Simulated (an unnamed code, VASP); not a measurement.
# HgF2: VASP beside the unnamed code

Aim: how closely do two programs agree when they are given the same cell, functional and k mesh? The cell is taken from a series of runs on this material, whose earlier steps may have relaxed, scaled, displaced or heated it; both programs get it as it stands.

Calculated with the unnamed code; plane waves, with VASP 6.6.1 beside it; PBE with D4.

## (1) Starting point

It takes space group Fm-3m (No. 225, cubic). Conventional cell: a = 5.540 Å, b = 5.540 Å, c = 5.540 Å, α = 90.00°, β = 90.00°, γ = 90.00°. Nearest to Hg lie 8 F at 2.40 Å. Nearest to F lie 4 Hg at 2.40 Å. Farther neighbours and most contacts between anions are not listed.

## (2) VASP: relaxation of cell and atoms, PBE with D4

The relaxed volume is the usual yardstick between codes: in a stiff, nearly cubic crystal its relative difference is about their pressure difference at one cell divided by the bulk modulus.

Lines of VASP's logs that name or quote its potential files are left out.

Input file INCAR:

```
  PREC = Accurate
  ENCUT = 600
  EDIFF = 1E-6
  ISMEAR = 0
  SIGMA = 0.02
  LREAL = F
  LASPH = T
  NELM = 80
  ALGO = Normal
  ISIF = 3
  LWAVE = F
  LCHARG = F
  GGA = PE
  IVDW = 13
  IBRION = 2
  NSW = 80
  EDIFFG = -0.005
```

Input file POSCAR:

```
HgF2
1.0
    0.0000000000      2.7700000000      2.7700000000
    2.7700000000      0.0000000000      2.7700000000
    2.7700000000      2.7700000000      0.0000000000
Hg F
1 2
Direct
    0.0000000000      0.0000000000      0.0000000000
    0.2500000000      0.2500000000      0.2500000000
    0.7500000000      0.7500000000      0.7500000000
```

Input file KPOINTS:

```
Automatic mesh
0
Gamma
  8 8 8
```

PAW data sets: Hg and F (PBE family, release 64).

Command:

```sh
> mpirun -np 1 vasp_std > vasp.out
```

Numbers of over 12 decimals in the logs are rounded to 6 here.

Log:

```text
[banner, memory and clock lines left out]
POSCAR found type information on POSCAR HgF
 POSCAR found :  2 types and       3 ions
 LDA part: xc-table for (Slater+PW92), standard interpolation
 POSCAR, INCAR and KPOINTS ok, starting setup
 FFT: planning ... GRIDC
 FFT: planning ... GRID_SOFT
 FFT: planning ... GRID
 WAVECAR not read
 entering main loop
N       E                     dE             d eps       ncg     rms          rms(c)
DAV:   1     0.224517578227E+03    0.22452E+03   -0.16572E+04   994   0.170E+03
DAV:   2     0.657932249545E+00   -0.22386E+03   -0.21683E+03  1111   0.395E+02
DAV:   3    -0.961999905503E+01   -0.10278E+02   -0.10237E+02  1081   0.924E+01
DAV:   4    -0.968174995694E+01   -0.61751E-01   -0.61738E-01  1075   0.725E+00
DAV:   5    -0.968200322616E+01   -0.25327E-03   -0.25327E-03  1059   0.424E-01    0.111E+01
DAV:   6    -0.795372586134E+01    0.17283E+01   -0.56298E+00  1255   0.356E+01    0.861E+00
DAV:   7    -0.794834282151E+01    0.53830E-02   -0.55924E-01  1002   0.874E+00    0.515E+00
DAV:   8    -0.793170262549E+01    0.16640E-01   -0.11875E-01  1050   0.381E+00    0.584E-01
DAV:   9    -0.792655887759E+01    0.51437E-02   -0.19486E-02  1131   0.189E+00    0.112E-01
DAV:  10    -0.792689666346E+01   -0.33779E-03   -0.34454E-03   989   0.772E-01    0.900E-02
DAV:  11    -0.792691445310E+01   -0.17790E-04   -0.69258E-05  1115   0.144E-01    0.420E-02
DAV:  12    -0.792696166879E+01   -0.47216E-04   -0.59220E-05   988   0.751E-02    0.842E-03
DAV:  13    -0.792696218891E+01   -0.52013E-06   -0.90054E-06  1081   0.612E-02
   1 F= -.84560155E+01 E0= -.84560155E+01  d E =-.845602E+01
       N       E                     dE             d eps       ncg     rms          rms(c)
DAV:   1    -0.866101850847E+01   -0.73406E+00   -0.15138E+01   991   0.440E+01    0.675E+00
DAV:   2    -0.803634975416E+01    0.62467E+00   -0.23913E+00   993   0.140E+01    0.123E+00
DAV:   3    -0.798208519292E+01    0.54265E-01   -0.14909E-01   988   0.741E+00    0.206E+00
DAV:   4    -0.797540021176E+01    0.66850E-02   -0.19446E-02   990   0.153E+00    0.162E+00
DAV:   5    -0.797258044156E+01    0.28198E-02   -0.42697E-03  1007   0.604E-01    0.128E-01
DAV:   6    -0.797211267833E+01    0.46776E-03   -0.11795E-03  1254   0.737E-01    0.384E-02
DAV:   7    -0.797212839173E+01   -0.15713E-04   -0.26153E-04   986   0.169E-01    0.161E-02
DAV:   8    -0.797213055751E+01   -0.21658E-05   -0.10787E-05  1038   0.342E-02    0.107E-02
DAV:   9    -0.797212984537E+01    0.71214E-06   -0.88361E-07   830   0.182E-02
   2 F= -.84759154E+01 E0= -.84759154E+01  d E =-.198999E-01
       N       E                     dE             d eps       ncg     rms          rms(c)
DAV:   1    -0.800029181941E+01   -0.28161E-01   -0.69579E-01   991   0.938E+00    0.140E+00
DAV:   2    -0.797122593328E+01    0.29066E-01   -0.11362E-01   993   0.303E+00    0.266E-01
DAV:   3    -0.796874879453E+01    0.24771E-02   -0.68089E-03   987   0.174E+00    0.367E-01
DAV:   4    -0.796844665668E+01    0.30214E-03   -0.11002E-03   991   0.387E-01    0.293E-01
DAV:   5    -0.796837206153E+01    0.74595E-04   -0.26375E-04  1016   0.189E-01    0.295E-02
DAV:   6    -0.796834617286E+01    0.25889E-04   -0.80690E-05  1262   0.185E-01    0.766E-03
DAV:   7    -0.796834747538E+01   -0.13025E-05   -0.13556E-05   985   0.396E-02    0.387E-03
DAV:   8    -0.796834800033E+01   -0.52494E-06   -0.64818E-07   752   0.958E-03
   3 F= -.84774124E+01 E0= -.84774124E+01  d E =-.213970E-01
[... lines that VASP prints between these steps are left out, but for these:]
 reached required accuracy - stopping structural energy minimisation
```

OUTCAR, selected parts (step 2):

```text
 ion  position               nearest neighbor table
   1  0.000  0.000  0.000-   2 2.40   3 2.40   3 2.40   3 2.40   3 2.40   2 2.40   2 2.40   2 2.40

   2  0.250  0.250  0.250-   1 2.40   1 2.40   1 2.40   1 2.40
   3  0.750  0.750  0.750-   1 2.40   1 2.40   1 2.40   1 2.40

----------------------------------------------------------------------------------------

  volume of cell :      42.5079

  direct lattice vectors                    reciprocal lattice vectors
     0.000000000  2.770000000  2.770000000    -0.180505415  0.180505415  0.180505415
     2.770000000  0.000000000  2.770000000     0.180505415 -0.180505415  0.180505415
     2.770000000  2.770000000  0.000000000     0.180505415  0.180505415 -0.180505415

 Following reciprocal coordinates:
            Coordinates               Weight
  0.000000  0.000000  0.000000      1.000000
  0.125000  0.000000  0.000000      8.000000
  0.250000  0.000000  0.000000      8.000000
  0.375000  0.000000  0.000000      8.000000
  0.500000  0.000000  0.000000      4.000000
  0.125000  0.125000  0.000000      6.000000
  0.250000  0.125000  0.000000     24.000000
  0.375000  0.125000  0.000000     24.000000
  0.500000  0.125000  0.000000     24.000000
 -0.375000  0.125000  0.000000     24.000000
 -0.250000  0.125000  0.000000     24.000000
 -0.125000  0.125000  0.000000     12.000000
  0.250000  0.250000  0.000000      6.000000
  0.375000  0.250000  0.000000     24.000000
  0.500000  0.250000  0.000000     24.000000
 -0.375000  0.250000  0.000000     24.000000
 -0.250000  0.250000  0.000000     12.000000
  0.375000  0.375000  0.000000      6.000000
  0.500000  0.375000  0.000000     24.000000
 -0.375000  0.375000  0.000000     12.000000
  0.500000  0.500000  0.000000      3.000000
  0.375000  0.250000  0.125000     24.000000
  0.500000  0.250000  0.125000     48.000000
 -0.375000  0.250000  0.125000     24.000000
 [... further k-points ...]
[...]
6      -5.3455      2.00000
      7      -4.4967      2.00000
      8      -3.7332      2.00000
      9      -3.1143      2.00000
     10      -3.1143      2.00000
     11      -1.6684      2.00000
     12      -1.5644      2.00000
     13      -1.5644      2.00000
     14       1.7601      0.00000
     15       8.0858      0.00000
     16      11.0055      0.00000
     17      11.0055      0.00000

 k-point    14 :       0.3750    0.2500    0.0000
  band No.  band energies     occupation
      1     -21.8912      2.00000
      2     -21.5407      2.00000
      3      -5.7503      2.00000
      4      -5.6646      2.00000
      5      -5.5295      2.00000
      6      -4.9625      2.00000
      7      -4.4680      2.00000
      8      -4.0690      2.00000
      9      -3.4360      2.00000
     10      -3.2852      2.00000
     11      -1.9325      2.00000
     12      -1.6731      2.00000
     13      -1.5452      2.00000
     14       2.6005      0.00000
     15       7.6791      0.00000
     16      10.9206      0.00000
     17      11.2821      0.00000

 k-point    15 :       0.5000    0.2500    0.0000
  band No.  band energies     occupation
      1     -21.7872      2.00000
      2     -21.6295      2.00000
      3      -5.8217      2.00000
      4      -5.5183      2.00000
      5      -5.3087      2.00000
      6      -4.6210      2.00000
      7      -4.5428      2.00000
      8      -4.3474      2.00000
      9      -3.5828      2.00000
     10      -3.3269      2.00000
     11      -2.4241      2.00000
     12      -1.7844      2.00000
     13      -1.5147      2.00000
     14       3.3111      0.00000
     15       7.6416      0.00000
     16      10.1899      0.00000
     17      11.5993      0.00000

 k-point    16 :      -0.3750    0.2500    0.0000
  band No.  band energies     occupation
      1     -21.7351      2.00000
      2     -21.6811      2.00000
      3      -5.7856      2.00000
      4      -5.4769      2.00000
      5      -5.1593      2.00000
      6      -4.8127      2.00000
      7      -4.6470      2.00000
      8      -4.3492      2.00000
      9      -3.3489      2.00000
     10      -3.1588      2.00000
     11      -2.8180      2.00000
     12      -1.8389      2.00000
     13      -1.5049      2.00000
     14       3.4088      0.00000
     15       7.8752      0.00000
     16       9.6642      0.00000
     17      11.8197      0.00000

 [... further k-points ...]

------------------------ aborting loop because EDIFF is reached ----------------------------------------

  DFT-D4 for vdW energy calculation

  Edisp (eV):   -0.50906

  FORCE on cell =-STRESS in cart. coord.  units (eV):
  Direction    XX          YY          ZZ          XY          YZ          ZX
  --------------------------------------------------------------------------------------
  augment    71.44980    71.44980    71.44980    -0.00006    -0.00006    -0.00006
  -------------------------------------------------------------------------------------
  Total      -0.00458    -0.00458    -0.00458     0.00000     0.00000    -0.00000
  in kB      -0.16582    -0.16582    -0.16582     0.00000     0.00000    -0.00000
  external pressure =       -0.17 kB  Pullay stress =        0.00 kB

 VOLUME and BASIS-vectors are now :
 -----------------------------------------------------------------------------
  energy-cutoff  :      600.00
  volume of cell :       44.26
      direct lattice vectors                 reciprocal lattice vectors
     0.000000000  2.807519412  2.807519412    -0.178093159  0.178093159  0.178093159
     2.807519412  0.000000000  2.807519412     0.178093159 -0.178093159  0.178093159
     2.807519412  2.807519412  0.000000000     0.178093159  0.178093159 -0.178093159

 POSITION                                       TOTAL-FORCE (eV/Angst)
 -----------------------------------------------------------------------------------
      0.00000      0.00000      0.00000        -0.000000      0.000000     -0.000000
      1.40376      1.40376      1.40376        -0.000000     -0.000000      0.000000
      4.21128      4.21128      4.21128         0.000000      0.000000     -0.000000
 -----------------------------------------------------------------------------------
    total drift:                                0.000000     -0.000000      0.000000

  FREE ENERGIE OF THE ION-ELECTRON SYSTEM (eV)
  ---------------------------------------------------
  free  energy   TOTEN  =        -8.4774124425 eV

  energy  without entropy=       -8.4774124425  energy(sigma->0) =       -8.47741244

 reached required accuracy - stopping structural energy minimisation

[... 8 further parts left out ...]
```

CONTCAR:

```
HgF2
   1.00000000000000
     0.0000000000000000    2.8075194121013727    2.8075194121013727
     2.8075194121013727    0.0000000000000000    2.8075194121013727
     2.8075194121013727    2.8075194121013727    0.0000000000000000
  Hg              F
     1     2
Direct
     0.0000000000000000    0.0000000000000000    0.0000000000000000
     0.2500000000000000    0.2500000000000000    0.2500000000000000
     0.7500000000000000    0.7500000000000000    0.7500000000000000
```

## (3) the unnamed code: relaxation of cell and atoms, PBE with D4

The unnamed code runs on its default PAW (the set named soft_2) files.

The same cell, functional, mesh and smearing now go to the unnamed code, which takes its cutoff from its data sets.

Input file input.yaml:

```yaml
crystal:
  lattice:
    - [0.0, 2.77, 2.77]
    - [2.77, 0.0, 2.77]
    - [2.77, 2.77, 0.0]
  atoms:
    - { symbol: Hg, position: [0.0, 0.0, 0.0] }
    - { symbol: F, position: [0.25, 0.25, 0.25] }
    - { symbol: F, position: [0.75, 0.75, 0.75] }
kpoints:
  mp_grid: { grid: [8, 8, 8] }
hamiltonian:
  xc: pbe
  dispersion: d4
scf:
  occupations: { method: gaussian, width: 0.02 }
output:
  forces: true
  stress: true
  eigenvalues: true
relax:
  adjacent_minimum: "off"
  f_tol: 0.005
  max_steps: 60
  cell: { stress_tol: 0.03 }
```

Command:

```sh
> dft run input.yaml --threads 4 --pin off --max-ram 8192MiB --backend cpu --events-out ev --progress --plain --runs-dir out
```

Log:

```text
Engine: dft, aarch64-unknown-linux-gnu
Pseudopotentials: kind: paw
Pseudopotential: Hg, paw, valence charge 20, recommended cutoff 420 eV (normal), Hg.paw
Pseudopotential: F, paw, valence charge 7, recommended cutoff 420 eV (normal), F.paw
Functional definition: PBE
  parameter kappa = 0.804
  parameter beta = 0.066725
  exchange = pbe_x(kappa = kappa, mu = beta*pi^2/3)
  correlation = pbe_c(beta = beta)
Crystal: 3 atoms, lattice volume = 42.508 Å³
Basis set: ecut = 420 eV, 869 PW (Γ), exchange–correlation on 54×54×54 points (8 copies of the dense FFT grid, shifted against one another)
Bands: 21, of which v1, the nominal top of the filled ones, is band 17 counted from 1 (16 counted from 0)
Symmetry: 48 space group operations
Space group: Fm-3m (ITA 225), of the structure as read, at distance tolerance 3.5e-5 Å
k-points: 29 of 512
Non-local potential: Hg, projectors of the file, l = 0: 3, l = 1: 2, l = 2: 2, l = 3: 1
Non-local potential: F, projectors of the file, l = 0: 2, l = 1: 2, l = 2: 1
PAW form: soft (Blöchl's): semilocal exchange-correlation on the pseudo side does not see the compensation charge
PAW one-centre angular grid: Hg, 590 points (default); XC on 64 Gauss nodes
PAW one-centre angular grid: F, 110 points (default); XC on 64 Gauss nodes
Initial density: superposition of atomic densities (neutral atoms: chi_scale 0, normalization atom), corrected by the library's trained network
Initial wavefunctions: pseudopotential atomic-orbital guess
Functional: x = pbe(κ = 0.804, μ = 0.219515), c = pbe(β = 0.066725)
SCF iter   1: F=—  HF=-15429.300903 eV  |F-HF|=—  |Δ(HF+E_count)|=         —  Δρ=7.56e-4  dr2=7.94e-5  ethr=1.77e-3  ⟨swp⟩=5.1  Hψ=2577  notcnv=0
preconditioner: auto → none  [insulator: Δε(μ)=0.942 eV  Ē_g=15.015 eV  σ=0.020 eV  W_gap=1.00  n_scr=14 (ndim 8)  ℏωp=29.0 eV  f_vac=0.141  D(μ)=0.00/eV (n_scr^D=0)  ε∞_Penn≈4.7]
SCF iter   2: F=—  HF=-15429.302491 eV  |F-HF|=—  |Δ(HF+E_count)|=   1.59e-3  Δρ=6.04e-4  dr2=8.13e-5  ethr=2.34e-7  ⟨swp⟩=3.0  Hψ=1620  notcnv=0
SCF iter   3: F=—  HF=-15429.302526 eV  |F-HF|=—  |Δ(HF+E_count)|=   3.49e-5  Δρ=2.38e-4  dr2=3.37e-6  ethr=2.34e-7  ⟨swp⟩=2.1  Hψ=846  notcnv=0
SCF iter   4: F=—  HF=-15429.302607 eV  |F-HF|=—  |Δ(HF+E_count)|=   8.02e-5  Δρ=6.58e-5  dr2=9.16e-7  ethr=9.91e-9  ⟨swp⟩=2.0  Hψ=986  notcnv=0
iter 5 did not close the SCF: its close was put off for the readings that it lacked (scf_convergence_deferred on its scf_iter line)
SCF iter   5: F=-15429.302609 eV  HF=-15429.302609 eV  |F-HF|=3.94e-8  |Δ(HF+E_count)|=   2.64e-6  Δρ=1.36e-5  dr2=6.15e-8  ethr=2.69e-9  ⟨swp⟩=2.0  Hψ=928  notcnv=0
SCF iter   6: F=-15429.302609 eV  HF=-15429.302609 eV  |F-HF|=8.58e-9  |Δ(HF+E_count)|=   1.78e-9  Δρ=5.11e-6  dr2=9.68e-9  ethr=1.81e-10  ⟨swp⟩=2.0  Hψ=2162  notcnv=0
SCF 1 converged in 6 iterations: F = -15429.302609 eV  dr2 = 9.68e-9
  greatest PAW one-centre occupation: 1.000 electrons in one spin orbital (limit 2), on the Hg atom at site 0 (counted from 0), in its partial waves of l = 1
relax step   1: F+E_penalty+E_count = -15429.30260915 eV  Δ(F+E_penalty+E_count) = +0.000e0 eV  max|allowed force component| = 6.553e-18 eV/Å  Δτ_max = 0.0000 Å  P = +3.627 GPa  Ω = 42.508 Å³  (6 SCF iters, dr2 threshold 1.00e-7 eV, accepted)
[...]
relax step   4: F+E_penalty+E_count = -15429.31325842 eV  Δ(F+E_penalty+E_count) = -6.147e-5 eV  max|allowed force component| = 4.934e-17 eV/Å  Δτ_max = 0.0000 Å  P = -0.000 GPa  Ω = 43.947 Å³  energy of the carried Pulay correction = -5.193e-3 eV  (5 SCF iters, dr2 threshold 3.87e-9 eV, accepted)
[...]
relax step   5: F+E_penalty+E_count = -15429.31938647 eV  Δ(F+E_penalty+E_count) = -6.128e-3 eV  max|allowed force component| = 5.166e-17 eV/Å  Δτ_max = 0.0000 Å  P = +0.271 GPa  Ω = 43.947 Å³  stress off target by 2.71e-1 GPa  SCF on the basis re-selected at this cell (its energy is not comparable with the rows above)  (7 SCF iters)
[...]
relax step   6: F+E_penalty+E_count = -15429.31906724 eV  Δ(F+E_penalty+E_count) = +3.192e-4 eV  max|allowed force component| = 2.698e-17 eV/Å  Δτ_max = 0.0000 Å  P = +0.019 GPa  Ω = 44.064 Å³  energy of the carried Pulay correction = -4.248e-4 eV  (4 SCF iters, dr2 threshold 1.84e-7 eV, accepted)
[...]
relax step   7: F+E_penalty+E_count = -15429.31935411 eV  Δ(F+E_penalty+E_count) = -2.869e-4 eV  max|allowed force component| = 3.624e-17 eV/Å  Δτ_max = 0.0000 Å  P = +0.026 GPa  Ω = 44.064 Å³  stress off target by 2.61e-2 GPa  SCF on the basis re-selected at this cell (its energy is not comparable with the rows above)  (5 SCF iters)
basis re-selected at this cell: Δ(F+E_penalty+E_count) = -2.869e-4 eV, ΔP = +0.007 GPa vs the last step (what re-selecting the basis moved, of the pressure what is left beyond the Pulay correction that the steps carried, after the strain that the cell walked since its last selection, with what the two solves' SCF thresholds leave and, on support functions, any second-order correction that the steps lacked; it is no m [...]
SCF converged after 5 iterations
Free energy (F): -15429.319354 eV
Harris-Foulkes:  -15429.319354 eV  (|F-HF|=1.82e-12)
Internal energy: -15429.319354 eV  (E = F + TS)
E sigma→0 (E₀):  -15429.319354 eV
Fermi energy:    6.789771 eV
--- Per-component energies (eV) ---
  E_band       = -502.401523
  E_kinetic    = 1011.937341
  E_local      = -3889.727615  (includes V_loc(G=0)·N_el)
  E_nonlocal   = 224.468498
  E_hartree    = 1592.490125
  E_xc         = -376.665809
  E_vxc        = -462.398840  (∫ρ·V_xc dr)
  E_paw        = -10345.504802  (= ΣΔE_a)
  E_vpaw       = -571.665929  (= ΣTr[D̂ρ^β])
  E_aug_tail   = 0.004787  (compensation charges beyond the density's cutoff)
  E_ewald      = -3645.810423
  E_disp       = -0.511457  (pairwise vdW)
  E_smearing   = -0.000000  (= −TS)
  E_closure    = 0.000000  (closes the sum)
  Σ components = -15429.319354   (vs F -15429.319354, Δ=0.00e0)
--- Forces (eV/Å), atoms counted from 1 ---
  atom   1  Hg     0.00000000    -0.00000000     0.00000000
  atom   2  F      0.00000000     0.00000000     0.00000000
  atom   3  F     -0.00000000    -0.00000000    -0.00000000
  max |Σ_I F_I| component: 1.62e-17 eV/Å
--- Stress (GPa, compression-positive) ---
        0.026074      -0.000000      -0.000000
        0.000000       0.026074      -0.000000
       -0.000000      -0.000000       0.026074
  P = ⅓ Tr σ = 0.0261 GPa (0.261 kbar)
--- Band table (eV; the first three rows and the last of 29) ---
  k-point 0: bands = [... 13 lower, 5.0310, 6.3213, 6.3213, 6.3213, 7.2577, 18.1085, 18.1085, 18.1085]
  k-point 1: bands = [... 13 lower, 4.9956, 6.1200, 6.2840, 6.2840, 7.9280, 17.1995, 18.3004, 18.3004]
  k-point 2: bands = [... 13 lower, 4.8261, 5.5078, 6.2344, 6.2344, 9.1734, 15.9243, 18.7850, 18.7850]
  k-point 28: bands = [... 13 lower, 4.9200, 4.9200, 5.3406, 6.2436, 11.4615, 16.8692, 16.8692, 17.2116]
--- Relaxed structure (5 steps of the walk, 5 accepted, 2 SCFs on fresh bases) ---
  F+E_penalty+E_count = -15429.31935411 eV   max|allowed force component| = 3.624e-17 eV/Å   (the final SCF, on the basis selected at the relaxed cell)
  cell:  # Å, volume = 44.0639 Å³
    - [0, 2.803396, 2.803396]
    - [2.803396, 0, 2.803396]
    - [2.803396, 2.803396, 0]
  atoms:
    - { symbol: Hg, position: [0, 0, 0] }
    - { symbol: F, position: [0.25, 0.25, 0.25] }
    - { symbol: F, position: [0.750000, 0.750000, 0.750000] }
```

Wall time 5.6 s (4 threads of Arm Neoverse V1, shared host); peak memory 0.33 GiB.

Reading the cycles: dr2 is the Hartree energy of the density residual (eV), the measure of convergence; HF is the Harris–Foulkes estimate of the energy, which meets the free energy F at convergence.

## (4) Differences

Known differences besides the potentials themselves: the data sets hold 34 valence electrons in the unnamed code (on its default PAW (the set named soft_2) files) and 26 in VASP; the cutoff is 420 eV in the unnamed code and 600 eV in VASP; the unnamed code adds a Pulay correction to the stress that steers its cell, VASP none. Total energies have different zeros and are not compared.

Both answers:

```
                                         quantity  unnamed  VASP  difference
                                      volume (Å³)   44.06  44.26     -0.44 %
edge a after relaxation, in the typed setting (Å)   3.965  3.970     -0.15 %
```

## (5) Outcome

| Quantity | Value |
| --- | --- |
| difference in volume (relaxation of cell and atoms, PBE with D4) | -0.44 % |

What this shows: The difference in volume is -0.44 % (relaxation of cell and atoms, PBE with D4), within the 1.2 % picked in this series as the mark of a large difference, as far as the stopping tolerances let one tell. The data sets hold unlike numbers of valence electrons (34 in the unnamed code and 26 in VASP), so part of the differences may come from the potentials. Such differences can come from data sets, numerical settings and the points named under the comparisons, not from the functional's error against experiment.

[Lines on the potential files, build, host, timing and source positions are cut from VASP's logs without a mark.]

[Logs are printed without paths, hosts, clocks, repeated set-up lines and the standing remarks that a program may print on its own settings, such as how far it seeks lower states.]

[Hosts, paths, dates, database ids (printed as entryN), source tags and the programs' standing remarks are cut or masked in the printed files.]

[VASP runs that did not converge can be left out without a line of their own.]
